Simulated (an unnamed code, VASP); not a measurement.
# Cross-check of KMnF3 between VASP and the unnamed code, part 2 of 3

One calculation is typed for both programs; each brings its own data sets. How far apart do they land? The cell is taken from a series of runs on this material, whose earlier steps may have relaxed, scaled, displaced or heated it; both programs get it as it stands.

VASP 6.6.1 and the unnamed code.

So far: The starting structure; the unnamed code: relaxation of cell and atoms, PBEsol, pair 1.

**3. VASP: relaxation of cell and atoms, PBEsol, pair 1**

Level of this step: PBEsol, spin-polarised from an antiferromagnetic start; plane waves and PAW (K_sv, Mn_pv, F) (VASP).

The same cell, functional, mesh and smearing now go to VASP, with its own data sets.

Lines of VASP's logs that name or quote its potential files are left out.

INCAR reads:

```
SYSTEM = KMnF3
PREC = Accurate
ENCUT = 600
EDIFF = 1E-07
NELM = 200
ISMEAR = 0
SIGMA = 0.02
LREAL = .FALSE.
ALGO = Normal
GGA = PS
NBANDS = 58
ISPIN = 2
MAGMOM = -0 0 4.07 -4.07 0 -0 -0 0 0 -0
LASPH = .TRUE.
LMAXMIX = 4
LORBIT = 11
LWAVE = .FALSE.
LCHARG = .FALSE.
ISIF = 3
IBRION = 2
NSW = 80
EDIFFG = -0.005
GGA_COMPAT = .FALSE.
NELMIN = 4
KPAR = 2
```

POSCAR reads:

```
KMnF3
1.0
    4.1648500000      4.1648500000      0.0000000000
    4.1648500000      0.0000000000      4.1648500000
    4.1648500000      0.0000000000     -4.1648500000
K Mn F
2 2 6
Direct
    0.5000000000      0.2500001201      0.7500001201
    0.5000000000      0.7500001201      0.2500001201
    0.0000000000      0.0000000000      0.0000000000
    0.0000000000      0.5000000000      0.5000000000
    0.0000000000      0.2500000000      0.2500000000
    0.0000000000      0.7500001201      0.7500001201
    0.5000000000      0.7500001201      0.7500001201
    0.5000000000      0.2500000000      0.2500000000
    0.0000000000      0.2500000000      0.7500000000
    0.0000000000      0.7500000000      0.2500000000
```

KPOINTS reads:

```
Automatic mesh
0
Gamma
8 8 8
0 0 0
```

PAW data sets: K_sv, Mn_pv and F (PBE family, release 64).

Run with:

```bash
$ mpirun -np 2 vasp_std
```

Numbers of over 12 decimals in the logs are rounded to 6 here.

The log of the run:

```text
[banner, memory and clock lines left out]
running    2 mpi-ranks, on    1 nodes
 distrk:  each k-point on    1 cores,    2 groups
 distr:  one band on    1 cores,    1 groups

 POSCAR found type information on POSCAR K MnF
 POSCAR found :  3 types and      10 ions
|                                                                             |
|               ----> ADVICE to this user running VASP <----                  |
|                                                                             |
|     You enforced a specific xc type in the INCAR file but a different       |
|     [... a line on the potential file left out ...]
|     I HOPE YOU KNOW WHAT YOU ARE DOING!                                     |
|                                                                             |

 LDA part: xc-table for (Slater+PW92), standard interpolation
 POSCAR, INCAR and KPOINTS ok, starting setup
 FFT: planning ... GRIDC
 FFT: planning ... GRID_SOFT
 FFT: planning ... GRID
 WAVECAR not read
 entering main loop
       N       E                     dE             d eps       ncg     rms          rms(c)
DAV:   1     0.109429133936E+04    0.10943E+04   -0.49866E+04  6888   0.174E+03
DAV:   2     0.510785730189E+02   -0.10432E+04   -0.98515E+03  6920   0.501E+02
DAV:   3    -0.589359812146E+02   -0.11001E+03   -0.10875E+03  7882   0.170E+02
DAV:   4    -0.631018001572E+02   -0.41658E+01   -0.41472E+01  9574   0.284E+01
DAV:   5    -0.632316794790E+02   -0.12988E+00   -0.12961E+00 10136   0.400E+00    0.231E+01
DAV:   6    -0.586583013900E+02    0.45734E+01   -0.25109E+01  8636   0.277E+01    0.172E+01
DAV:   7    -0.586857490016E+02   -0.27448E-01   -0.17993E+00  7584   0.787E+00    0.119E+01
DAV:   8    -0.586294929285E+02    0.56256E-01   -0.24092E-01  8336   0.302E+00    0.547E+00
DAV:   9    -0.586671437143E+02   -0.37651E-01   -0.51797E-02  8222   0.168E+00    0.100E+00
DAV:  10    -0.586677085454E+02   -0.56483E-03   -0.18313E-02  8902   0.613E-01    0.186E-01
DAV:  11    -0.586682445219E+02   -0.53598E-03   -0.11098E-03 10088   0.192E-01    0.132E-01
DAV:  12    -0.586685022030E+02   -0.25768E-03   -0.28197E-04  8350   0.903E-02    0.482E-02
DAV:  13    -0.586685425781E+02   -0.40375E-04   -0.38143E-05  7912   0.377E-02    0.337E-02
DAV:  14    -0.586685487170E+02   -0.61389E-05   -0.87529E-06  8568   0.150E-02    0.117E-02
DAV:  15    -0.586685502983E+02   -0.15813E-05   -0.15427E-06  8438   0.852E-03    0.268E-03
DAV:  16    -0.586685503621E+02   -0.63770E-07   -0.32782E-07  7112   0.318E-03
   1 F= -.58668550E+02 E0= -.58668550E+02  d E =-.586686E+02  mag=    -0.0000
 curvature:   0.00 expect dE= 0.000E+00 dE for cont linesearch  0.000E+00
 trial: gam= 0.00000 g(F)=  0.816E-41 g(S)=  0.470E-04 ort = 0.000E+00 (trialstep = 0.100E+01)
 search vector abs. value=  0.470E-04
 bond charge predicted
       N       E                     dE             d eps       ncg     rms          rms(c)
DAV:   1    -0.586692259501E+02   -0.67565E-03   -0.13414E-02  7604   0.744E-01    0.216E-01
DAV:   2    -0.586686085005E+02    0.61745E-03   -0.20992E-03  7678   0.240E-01    0.116E-01
DAV:   3    -0.586685853328E+02    0.23168E-04   -0.14235E-04  7744   0.807E-02    0.463E-02
DAV:   4    -0.586685760082E+02    0.93245E-05   -0.21128E-05  8796   0.183E-02    0.293E-02
DAV:   5    -0.586685752711E+02    0.73712E-06   -0.58721E-06 10200   0.109E-02    0.118E-02
DAV:   6    -0.586685756968E+02   -0.42574E-06   -0.46999E-07  8510   0.502E-03    0.551E-03
DAV:   7    -0.586685762688E+02   -0.57199E-06   -0.13981E-07  6096   0.200E-03    0.889E-04
DAV:   8    -0.586685762979E+02   -0.29087E-07   -0.29466E-08  4742   0.101E-03
   2 F= -.58668576E+02 E0= -.58668576E+02  d E =-.259358E-04  mag=    -0.0000
 trial-energy change:   -0.000026  1 .order   -0.000027   -0.000047   -0.000008
 step:   1.2556(harm=  1.1907)  dis= 0.00000  next Energy=   -58.668577 (dE=-0.269E-04)
 reached required accuracy - stopping structural energy minimisation
```

Hardware: 2 MPI ranks of AMD EPYC 7R43 (Zen 3), shared host.

Parts of OUTCAR (step 3):

```text
ion  position               nearest neighbor table
   1  0.500  0.250  0.750-
   2  0.500  0.750  0.250-
   3  0.000  0.000  0.000-   6 2.08   5 2.08   9 2.08  10 2.08   8 2.08   7 2.08
   4  0.000  0.500  0.500-   5 2.08   8 2.08   9 2.08  10 2.08   7 2.08   6 2.08
   5  0.000  0.250  0.250-   3 2.08   4 2.08
   6  0.000  0.750  0.750-   3 2.08   4 2.08
   7  0.500  0.750  0.750-   4 2.08   3 2.08
   8  0.500  0.250  0.250-   3 2.08   4 2.08
   9  0.000  0.250  0.750-   3 2.08   4 2.08
  10  0.000  0.750  0.250-   3 2.08   4 2.08

  LATTYP: Found a face centered cubic cell.
 ALAT       =     8.3297000000

 Subroutine GETGRP returns: Found 48 space group operations
 (whereof 48 operations were pure point group operations)

The static configuration has the point symmetry O_h .

 Found     29 irreducible k-points:

   k-points           NKPTS =     29   k-points in BZ     NKDIM =     29   number of bands    NBANDS=     58

   dimension x,y,z NGX =    48 NGY =   48 NGZ =   48
   dimension x,y,z NGXF=    96 NGYF=   96 NGZF=   96

   ENCUT  =  600.0 eV  44.10 Ry    6.64 a.u.  11.76 11.76 11.76*2*pi/ulx,y,z

   NELECT =      86.0000    total number of electrons

 k-points in reciprocal lattice and weights: Automatic mesh
   0.00000000  0.00000000  0.00000000       0.002
   0.12500000  0.00000000  0.00000000       0.012
   0.25000000  0.00000000  0.00000000       0.012
   0.37500000  0.00000000  0.00000000       0.012
   0.50000000  0.00000000  0.00000000       0.006
   0.00000000  0.12500000  0.00000000       0.016
   0.25000000  0.12500000  0.00000000       0.047
   0.37500000  0.12500000  0.00000000       0.047
   0.50000000  0.12500000  0.00000000       0.047
[...]
-0.25000000  0.37500000  0.12500000       0.047
  -0.25000000  0.25000000  0.25000000       0.012

 average (electrostatic) potential at core
       1 -34.5750       2 -34.5750       3 -71.0542       4 -71.0542       5 -77.4005
       6 -77.4005       7 -77.4005       8 -77.4005       9 -77.4005      10 -77.4005

 E-fermi :   2.5507

 spin component 1
 k-point     1 :       0.0000    0.0000    0.0000
  band No.  band energies     occupation
    ...
     39       0.9555      1.00000
     40       0.9555      1.00000
     41       0.9555      1.00000
     42       2.1666      1.00000
     43       2.1666      1.00000
     44       4.6385      0.00000
     45       5.1607      0.00000
     46       5.1607      0.00000
     47       5.1607      0.00000
     48       6.5241      0.00000
    ...

 k-point     2 :       0.1250    0.0000    0.0000
  band No.  band energies     occupation
    ...
     39       0.9563      1.00000
     40       0.9890      1.00000
     41       0.9890      1.00000
     42       2.1675      1.00000
     43       2.2200      1.00000
     44       4.8954      0.00000
     45       5.1562      0.00000
     46       5.1562      0.00000
     47       5.1644      0.00000
     48       6.4010      0.00000
    ...

 k-point     3 :       0.2500    0.0000    0.0000
  band No.  band energies     occupation
    ...
     39       0.9583      1.00000
     40       1.0591      1.00000
     41       1.0591      1.00000
     42       2.1695      1.00000
     43       2.2385      1.00000
     44       5.1613      0.00000
     45       5.1613      0.00000
     46       5.1733      0.00000
     47       5.5044      0.00000
     48       6.2501      0.00000
    ...

 k-point     4 :       0.3750    0.0000    0.0000
  band No.  band energies     occupation
    ...
     39       0.9603      1.00000
     40       1.1162      1.00000
     41       1.1162      1.00000
     42       2.1216      1.00000
     43       2.1714      1.00000
     44       5.1824      0.00000
     45       5.1866      0.00000
     46       5.1866      0.00000
     47       5.7007      0.00000
     48       6.5432      0.00000
    ...

 k-point     5 :       0.5000    0.0000    0.0000
  band No.  band energies     occupation
    ...
     39       0.9611      1.00000
     40       1.1365      1.00000
     41       1.1365      1.00000
     42       2.0351      1.00000
     43       2.1721      1.00000
     44       5.1863      0.00000
     45       5.2025      0.00000
     46       5.2025      0.00000
     47       5.6721      0.00000
     48       6.5455      0.00000
    ...

 k-point     6 :       0.0000    0.1250    0.0000
  band No.  band energies     occupation
    ...
     39       0.9698      1.00000
     40       0.9743      1.00000
     41       0.9743      1.00000
     42       2.1928      1.00000
     43       2.1928      1.00000
     44       4.8325      0.00000
     45       5.1554      0.00000
     46       5.1600      0.00000
     47       5.1600      0.00000
     48       6.4773      0.00000
    ...

  Total       -0.0091265     -0.0091265     -0.0091265     -0.0000000     -0.0000000     -0.0000000
  in kB       -0.1012844     -0.1012844     -0.1012844     -0.0000000     -0.0000000     -0.0000000
  external PRESSURE =      -0.1012844 kB  Pullay stress =       0.0000000 kB

  energy-cutoff  :      600.00
  volume of cell :      144.37
      direct lattice vectors                 reciprocal lattice vectors
     4.163704944  4.163704944 -0.000000000     0.000000000  0.240170717  0.000000000
     4.163704944 -0.000000000  4.163704944     0.120085358 -0.120085358  0.120085358
     4.163704944  0.000000000 -4.163704944     0.120085358 -0.120085358 -0.120085358

 POSITION                                       TOTAL-FORCE (eV/Angst)
 -----------------------------------------------------------------------------------
      6.24556      2.08185     -2.08185        -0.000000     -0.000000      0.000000
      6.24556      2.08185      2.08185         0.000000     -0.000000     -0.000000
     12.49111      4.16370      0.00000         0.000000     -0.000000      0.000000
      8.32741      4.16370      0.00000         0.000000     -0.000000     -0.000000
      2.08185     -0.00000      0.00000        -0.000000      0.000000     -0.000000
      6.24556     -0.00000      0.00000         0.000000     -0.000000      0.000000
      8.32741      2.08185      0.00000        -0.000000     -0.000000      0.000000
      4.16370      2.08185      0.00000         0.000000     -0.000000     -0.000000
      4.16370      0.00000     -2.08185        -0.000000      0.000000      0.000000
      4.16370     -0.00000      2.08185         0.000000     -0.000000     -0.000000
 -----------------------------------------------------------------------------------
    total drift:                               -0.004501      0.000000     -0.000000

  FREE ENERGIE OF THE ION-ELECTRON SYSTEM (eV)
  ---------------------------------------------------
  free  energy   TOTEN  =       -58.6685762979 eV

  energy  without entropy=      -58.6685762979  energy(sigma->0) =      -58.66857630

 reached required accuracy - stopping structural energy minimisation

 total charge
# of ion       s       p       d       tot
------------------------------------------
    1        1.951   5.570   0.020   7.542
    2        1.951   5.570   0.020   7.542
    3        0.180   6.173   5.000  11.353
    4        0.180   6.173   5.000  11.353
    5        1.727   4.351   0.000   6.078
    6        1.727   4.351   0.000   6.078
    7        1.727   4.351   0.000   6.078
    8        1.727   4.351   0.000   6.078
    9        1.727   4.351   0.000   6.078
   10        1.727   4.351   0.000   6.078
--------------------------------------------------
tot         14.625  49.593  10.039  74.257

 magnetization (x)
# of ion       s       p       d       tot
------------------------------------------
    1        0.000   0.000   0.000   0.000
    2        0.000   0.000   0.000   0.000
    3        0.011   0.015   4.442   4.468
    4       -0.011  -0.015  -4.442  -4.468
    5        0.000   0.000   0.000   0.000
    6        0.000   0.000   0.000   0.000
    7        0.000   0.000   0.000   0.000
    8        0.000   0.000   0.000   0.000
    9        0.000   0.000   0.000   0.000
   10        0.000   0.000   0.000   0.000
--------------------------------------------------
tot          0.000   0.000  -0.000  -0.000

[... 5 further parts left out ...]
```

CONTCAR:

```
KMnF3
   1.00000000000000
     4.1637049437209637    4.1637049437209637   -0.0000000000000000
     4.1637049437209637   -0.0000000000000000    4.1637049437209637
     4.1637049437209637    0.0000000000000000   -4.1637049437209637
  K               Mn              F
     2     2     6
Direct
     0.5000000000000000    0.2500001200999975    0.7500001200999975
     0.5000000000000000    0.7500001200999975    0.2500001200999975
     1.0000000000000000    1.0000000000000000    1.0000000000000000
     1.0000000000000000    0.5000000000000000    0.5000000000000000
     0.0000000000000000    0.2500000000000000    0.2500000000000000
     0.0000000000000000    0.7500001200999975    0.7500001200999975
     0.5000000000000000    0.7500001200999975    0.7500001200999975
     0.5000000000000000    0.2500000000000000    0.2500000000000000
     0.0000000000000000    0.2500000000000000    0.7500000000000000
     0.0000000000000000    0.7500000000000000    0.2500000000000000
```

The magnetic state follows from one typed start and may not be the lowest. The run keeps the 48 symmetry operations of its start, so it cannot find a distortion of lower symmetry.

**4. Comparison**

Known differences besides the potentials themselves: VASP starts from the moments at which the unnamed code ended; the data sets hold 90 valence electrons in the unnamed code (on its PAW soft_1 files) and 86 in VASP; the cutoff is 420 eV in the unnamed code and 600 eV in VASP; the unnamed code makes its cores anew for this functional, VASP keeps those of its PBE data sets; the unnamed code adds a Pulay correction to the stress that steers its cell, VASP none; site moments are counted in spheres of each program's own size. Total energies have different zeros and are not compared.

The two programs side by side:

```csv
quantity,unnamed code,VASP,difference
volume (Å³),144.49,144.37,+0.08 %
"edge a after relaxation, in the typed setting (Å)",5.890,5.888,+0.03 %
moment on Mn4 (μB),-4.07,-4.47,+0.40
moment on Mn3 (μB),4.07,4.47,-0.40
```

**5. The unnamed code: relaxation of cell and atoms, PBEsol, pair 2**

The relaxed volume is the usual yardstick between codes: in a stiff, nearly cubic crystal its relative difference is about their pressure difference at one cell divided by the bulk modulus.

The cell is taken from a series of runs on this material, whose earlier steps may have relaxed, scaled, displaced or heated it; both programs get it as it stands.

input.yaml reads:

```yaml
crystal:
  lattice:
    - [2.9462075652, 1.7009937309, 4.778243182]
    - [-2.9462075652, 1.7009937309, 4.778243182]
    - [0.0, -3.4019874617, 4.778243182]
  atoms:
    - { symbol: K, position: [0.7499987738, 0.7499987738, 0.7499987738] }
    - { symbol: K, position: [0.2500012262, 0.2500012262, 0.2500012262] }
    - { symbol: Mn, position: [0.0, 0.0, 0.0], spin: 4.48 }
    - { symbol: Mn, position: [0.5, 0.5, 0.5], spin: -4.48 }
    - { symbol: F, position: [0.7499972108, 0.215063945, 0.2849360218] }
    - { symbol: F, position: [0.2500027892, 0.784936055, 0.7150639782] }
    - { symbol: F, position: [0.215063945, 0.2849360218, 0.7499972108] }
    - { symbol: F, position: [0.784936055, 0.7150639782, 0.2500027892] }
    - { symbol: F, position: [0.7150639782, 0.2500027892, 0.784936055] }
    - { symbol: F, position: [0.2849360218, 0.7499972108, 0.215063945] }
kpoints:
  mp_grid: { grid: [6, 6, 6] }
hamiltonian:
  xc: pbesol
  pseudopotentials: { kind: paw, paw: { folder: soft_1 }, xc_functional: pbe }
scf:
  occupations: { method: gaussian, width: 0.02 }
output:
  forces: true
  stress: true
  eigenvalues: true
  populations: true
magnetization:
  spin_polarized: true
relax:
  adjacent_minimum: "off"
  f_tol: 0.001
  max_steps: 60
  cell: { stress_tol: 0.01 }
```

Run with:

```bash
$ dft run input.yaml --threads 4 --pin off --max-ram 10240MiB --backend cpu --events-out ev --progress --plain --runs-dir out
```

The log of the run:

```text
[...]
Crystal: 10 atoms, lattice volume = 143.676 Å³
Basis set: ecut = 420 eV, 2739 PW (Γ), exchange–correlation on 80×80×80 points (8 copies of the dense FFT grid, shifted against one another)
Bands: 60, of which v1, the nominal top of the filled ones, is band 45 counted from 1 (44 counted from 0)
Symmetry: 6 space group operations
[...]
site symbol       q [e]    m [muB]
     0      K      8.1816     0.0000
     1      K      8.1816     0.0000
     2     Mn     13.6411     4.6336
     3     Mn     13.6411    -4.6336
     4      F      7.6676    -0.0000
     5      F      7.6676    -0.0000
     6      F      7.6676    -0.0000
     7      F      7.6676    -0.0000
     8      F      7.6676    -0.0000
     9      F      7.6676    -0.0000
  spilling = 0.003881 (of n_electrons = 90.000000)
[key lines of the parts left out:]
SCF converged after 5 iterations
Magnetization: 0.0000 μB (45.0000 up, 45.0000 down)
Free energy (F): -15580.629608 eV
Fermi energy:    7.883599 eV
P = ⅓ Tr σ = -0.0021 GPa (-0.021 kbar)
```

It took 20 s on 4 threads of Intel Xeon Platinum 8375C at 2.90GHz (Ice Lake), shared host; peak memory 0.93 GiB.

(Continued in part 3 of 3.)

[Lines on the potential files, build, host, timing and source positions are cut from VASP's logs without a mark.]

[Logs are printed without paths, hosts, clocks, repeated set-up lines and the standing remarks that a program may print on its own settings, such as how far it seeks lower states.]

[Hosts, paths, dates, database ids (printed as entryN), source tags and the programs' standing remarks are cut or masked in the printed files.]

[VASP runs that did not converge can be left out without a line of their own.]
